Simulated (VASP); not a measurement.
# TaRh3 (Pm-3m) in VASP: a series of runs, part 2 of 2

VASP 6.6.1.

## 3. Single point, r2SCAN

This run uses another cell than the first one, of 11.83 Å³/atom.

Contents of POSCAR:

```
TaRh3
1.0
    3.6172371140      0.0000000000      0.0000000000
    0.0000000000      3.6172371140      0.0000000000
    0.0000000000      0.0000000000      3.6172371140
Ta Rh
1 3
Direct
    0.0000000000      0.0000000000      0.0000000000
    0.0000000000      0.5000000000      0.5000000000
    0.5000000000      0.0000000000      0.5000000000
    0.5000000000      0.5000000000      0.0000000000
```

Contents of INCAR.step1:

```
SYSTEM = TaRh3
PREC = Accurate ; ENCUT = 520
ISMEAR = 0 ; SIGMA = 0.1
LREAL = .False. ; LASPH = .True.
NELM = 100 ; NBANDS = 36
GGA = PE ; ALGO = Normal
EDIFF = 1E-4 ; LWAVE = .True.
LCHARG = .False.
```

Contents of INCAR.step2:

```
SYSTEM = TaRh3
PREC = Accurate ; ENCUT = 520
EDIFF = 1E-6 ; ISMEAR = 0
SIGMA = 0.1 ; LREAL = .False.
LASPH = .True. ; NELM = 100
ALGO = Normal ; ISIF = 2
LWAVE = .False. ; LCHARG = .True.
METAGGA = R2SCAN ; LMIXTAU = .True.
LELF = .True. ; LVHAR = .True.
NBANDS = 36 ; ISTART = 1
```

Contents of KPOINTS:

```
regular mesh
0
Gamma
  12 12 12
  0 0 0
```

Potentials or basis: VASP PAW PBE potentials, release 64 (Ta_pv, Rh_pv).

On the command line:

```console
> cat potpaw_PBE.64/Ta_pv/POTCAR potpaw_PBE.64/Rh_pv/POTCAR > POTCAR
> cp INCAR.step1 INCAR
> mpirun -np 1 vasp_std > vasp.out
> cp INCAR.step2 INCAR
> mpirun -np 1 vasp_std > vasp.out
```

OUTCAR:

```text
SYSTEM = TaRh3
   PREC = Accurate
   ENCUT = 520
   EDIFF = 1E-6
   ISMEAR = 0
   LREAL = .False.
   LASPH = .True.
   NELM = 100
   ISIF = 2
   METAGGA = R2SCAN
   ISTART = 1

 ion  position               nearest neighbor table
   1  0.000  0.000  0.000-   2 2.56   3 2.56   4 2.56   2 2.56   3 2.56   2 2.56   4 2.56   2 2.56
                             3 2.56   4 2.56   3 2.56   4 2.56
   2  0.000  0.500  0.500-   1 2.56   3 2.56   4 2.56   1 2.56   4 2.56   1 2.56   3 2.56   1 2.56
[... 1135 lines left out ...]
     36      22.6016      0.00000

 [... further k-points ...]
[... 5 lines left out ...]
  --------------------------------------------------------------------------------------
  -------------------------------------------------------------------------------------
  Total       27.4072666     27.4072666     27.4072666      0.0000000     -0.0000000      0.0000000
  in kB      927.7807826    927.7807826    927.7807826      0.0000000     -0.0000000      0.0000000
  external PRESSURE =     927.7807826 kB  Pullay stress =       0.0000000 kB

 VOLUME and BASIS-vectors are now :
 -----------------------------------------------------------------------------
  energy-cutoff  :      520.00
  volume of cell :       47.33
      direct lattice vectors                 reciprocal lattice vectors
     3.617237114  0.000000000  0.000000000     0.276454091  0.000000000  0.000000000
     0.000000000  3.617237114  0.000000000     0.000000000  0.276454091  0.000000000
     0.000000000  0.000000000  3.617237114     0.000000000  0.000000000  0.276454091

 POSITION                                       TOTAL-FORCE (eV/Angst)
 -----------------------------------------------------------------------------------
      0.00000      0.00000      0.00000         0.000000      0.000000      0.000000
      0.00000      1.80862      1.80862         0.000000      0.000000      0.000000
      1.80862      0.00000      1.80862         0.000000      0.000000      0.000000
      1.80862      1.80862      0.00000         0.000000      0.000000      0.000000
 -----------------------------------------------------------------------------------
    total drift:                                0.000000      0.000000      0.000000

  FREE ENERGIE OF THE ION-ELECTRON SYSTEM (eV)
  ---------------------------------------------------
  free  energy   TOTEN  =      -121.0230889978 eV

  energy  without entropy=     -121.0143511248  energy(sigma->0) =     -121.01872006
```

Wall time 9.3 min (1 thread of Intel Xeon 8259CL, shared host); peak memory 0.26 GiB.

Results:

```
Free energy            : -121.0231 eV
Pressure               : 92.8 GPa
Band gap on the k mesh : zero (bands 28 and 29 overlap by 2.86 eV)
```

Levels at points of the mesh, in eV from the Fermi level:
| k point | band 24 | band 25 | band 26 | band 27 | band 28 | band 29 | band 30 | band 31 | band 32 | band 33 |
| --- | --- | --- | --- | --- | --- | --- | --- | --- | --- | --- |
| (0.00, 0.00, 0.00) | -0.83 | 0.64 | 1.43 | 1.43 | 1.43 | 4.18 | 4.18 | 4.26 | 4.26 | 4.26 |
| (0.50, 0.00, 0.00) | -2.12 | -2.00 | -2.00 | -1.91 | -0.39 | 0.79 | 0.79 | 1.44 | 1.97 | 2.69 |
| (0.50, 0.50, 0.00) | -3.25 | -2.79 | -2.59 | -2.59 | -1.79 | -1.43 | 1.61 | 1.61 | 1.97 | 4.19 |
| (0.50, 0.50, 0.50) | -3.22 | 0.73 | 0.79 | 0.79 | 0.79 | 1.24 | 1.24 | 1.24 | 3.74 | 3.74 |

Caveat: the cell stands under pressure; the PAW data sets were made with another functional, which shifts forces and pressure a little; spin-orbit coupling is left out, which moves the levels of the heavy elements.

## 4. Single point, r2SCAN

This run uses another cell than the first one, of 12.68 Å³/atom.

Contents of POSCAR:

```
TaRh3
1.0
    3.7011570907      0.0000000000      0.0000000000
    0.0000000000      3.7011570907      0.0000000000
    0.0000000000      0.0000000000      3.7011570907
Ta Rh
1 3
Direct
    0.0000000000      0.0000000000      0.0000000000
    0.0000000000      0.5000000000      0.5000000000
    0.5000000000      0.0000000000      0.5000000000
    0.5000000000      0.5000000000      0.0000000000
```

Contents of INCAR.step1:

```
SYSTEM = TaRh3
ALGO = Normal
EDIFF = 1E-4
ENCUT = 520
GGA = PE
ISMEAR = 0
LASPH = .True.
LCHARG = .False.
LREAL = .False.
LWAVE = .True.
NBANDS = 36
NELM = 80
PREC = Accurate
SIGMA = 0.1
```

Contents of INCAR.step2:

```
SYSTEM = TaRh3
ALGO = Normal
EDIFF = 1E-6
ENCUT = 520
ISIF = 2
ISMEAR = 0
ISTART = 1
LASPH = .True.
LCHARG = .False.
LMIXTAU = .True.
LREAL = .False.
LWAVE = .False.
METAGGA = R2SCAN
NBANDS = 36
NELM = 80
PREC = Accurate
SIGMA = 0.1
```

Contents of KPOINTS:

```
k-points
0
Gamma
  12 12 12
  0 0 0
```

On the command line:

```console
> cat potpaw_PBE.64/Ta_pv/POTCAR potpaw_PBE.64/Rh_pv/POTCAR > POTCAR
> cp INCAR.step1 INCAR
> mpirun -np 1 vasp_std > vasp.out
> cp INCAR.step2 INCAR
> mpirun -np 1 vasp_std > vasp.out
```

Run time: 6.6 min. Hardware: 1 thread of Intel Xeon 8259CL, shared host; peak memory 0.26 GiB.

Results (log left out):

- Free energy: -122.5261 eV
- Pressure: 52.2 GPa
- Band gap on the k mesh: zero (bands 28 and 29 overlap by 2.54 eV)

Levels at points of the mesh, in eV from the Fermi level:
```csv
k point,band 26,band 27,band 28,band 29,band 30,band 31
"(0.00, 0.00, 0.00)",1.28,1.28,1.28,3.85,3.85,3.92
"(0.50, 0.00, 0.00)",-1.81,-1.71,-0.36,0.80,0.80,1.29
"(0.50, 0.50, 0.00)",-2.33,-2.33,-1.61,-1.26,1.57,1.57
"(0.50, 0.50, 0.50)",0.71,0.71,0.76,1.04,1.04,1.04
```

Caveat: the cell stands under pressure; the PAW data sets were made with another functional, which shifts forces and pressure a little; spin-orbit coupling is left out, which moves the levels of the heavy elements.

## 5. Single point, r2SCAN

This run uses another cell than the first one, of 13.40 Å³/atom.

Contents of POSCAR:

```
TaRh3
1.0
    3.7702780161      0.0000000000      0.0000000000
    0.0000000000      3.7702780161      0.0000000000
    0.0000000000      0.0000000000      3.7702780161
Ta Rh
1 3
Direct
    0.0000000000      0.0000000000      0.0000000000
    0.0000000000      0.5000000000      0.5000000000
    0.5000000000      0.0000000000      0.5000000000
    0.5000000000      0.5000000000      0.0000000000
```

Contents of INCAR.step1:

```
SYSTEM = TaRh3
  PREC = Accurate
  ENCUT = 520
  ISMEAR = 0
  SIGMA = 0.1
  LREAL = .FALSE.
  LASPH = .TRUE.
  NELM = 80
  NBANDS = 36
  GGA = PE
  ALGO = Normal
  EDIFF = 1E-4
  LWAVE = .TRUE.
  LCHARG = .FALSE.
```

Contents of INCAR.step2:

```
SYSTEM = TaRh3
  PREC = Accurate
  ENCUT = 520
  EDIFF = 1E-6
  ISMEAR = 0
  SIGMA = 0.1
  LREAL = .FALSE.
  LASPH = .TRUE.
  NELM = 80
  ALGO = Normal
  ISIF = 2
  LWAVE = .FALSE.
  LCHARG = .FALSE.
  METAGGA = R2SCAN
  LMIXTAU = .TRUE.
  NBANDS = 36
  ISTART = 1
```

Contents of KPOINTS:

```
Automatic mesh
0
G
  12 12 12
  0 0 0
```

On the command line:

```console
> cat potpaw_PBE.64/Ta_pv/POTCAR potpaw_PBE.64/Rh_pv/POTCAR > POTCAR
> cp INCAR.step1 INCAR
> mpirun -np 1 vasp_std > vasp.out
> cp INCAR.step2 INCAR
> mpirun -np 1 vasp_std > vasp.out
```

Run time: 8 min. Hardware: 1 thread of Intel Xeon 8259CL, shared host; peak memory 0.26 GiB.

Results (log left out):

```
Free energy            : -123.2299 eV
Pressure               : 26.8 GPa
Band gap on the k mesh : zero (bands 28 and 29 overlap by 2.31 eV)
```

Levels at points of the mesh, in eV from the Fermi level:
```tsv
k point	band 24	band 25	band 26	band 27	band 28	band 29	band 30	band 31	band 32	band 33
(0.00, 0.00, 0.00)	-0.70	0.51	1.17	1.17	1.17	3.60	3.60	3.69	3.69	3.69
(0.50, 0.00, 0.00)	-1.78	-1.67	-1.67	-1.56	-0.34	0.80	0.80	1.17	1.89	2.39
(0.50, 0.50, 0.00)	-2.71	-2.27	-2.13	-2.13	-1.49	-1.14	1.52	1.52	1.94	3.47
(0.50, 0.50, 0.50)	-2.65	0.64	0.64	0.64	0.80	0.92	0.92	0.92	3.18	3.18
```

Caveat: the cell stands under pressure; the PAW data sets were made with another functional, which shifts forces and pressure a little; spin-orbit coupling is left out, which moves the levels of the heavy elements.

## 6. Overview

| cell | k mesh | gap on the mesh (eV) | pressure (GPa) |
| --- | --- | --- | --- |
| a = 3.860 Å, 4 atoms | 6 × 6 × 6 | none | 2.2 |
| a = 3.617 Å, 4 atoms | 12 × 12 × 12 | none | 92.8 |
| a = 3.701 Å, 4 atoms | 12 × 12 × 12 | none | 52.2 |
| a = 3.770 Å, 4 atoms | 12 × 12 × 12 | none | 26.8 |

Alike in all rows: task single point; level r2SCAN; potentials or basis VASP PAW PBE potentials, release 64 (Ta_pv, Rh_pv); no spin polarisation; cutoff (eV) 520; smearing gaussian 0.1 eV.

Caveats: the PAW data sets were made with another functional, which shifts forces and pressure a little; spin-orbit coupling is left out, which moves the levels of the heavy elements; the cell stands under pressure (at least some runs).

Total energies depend on the potentials used, so only differences within one code and one set of settings carry meaning.
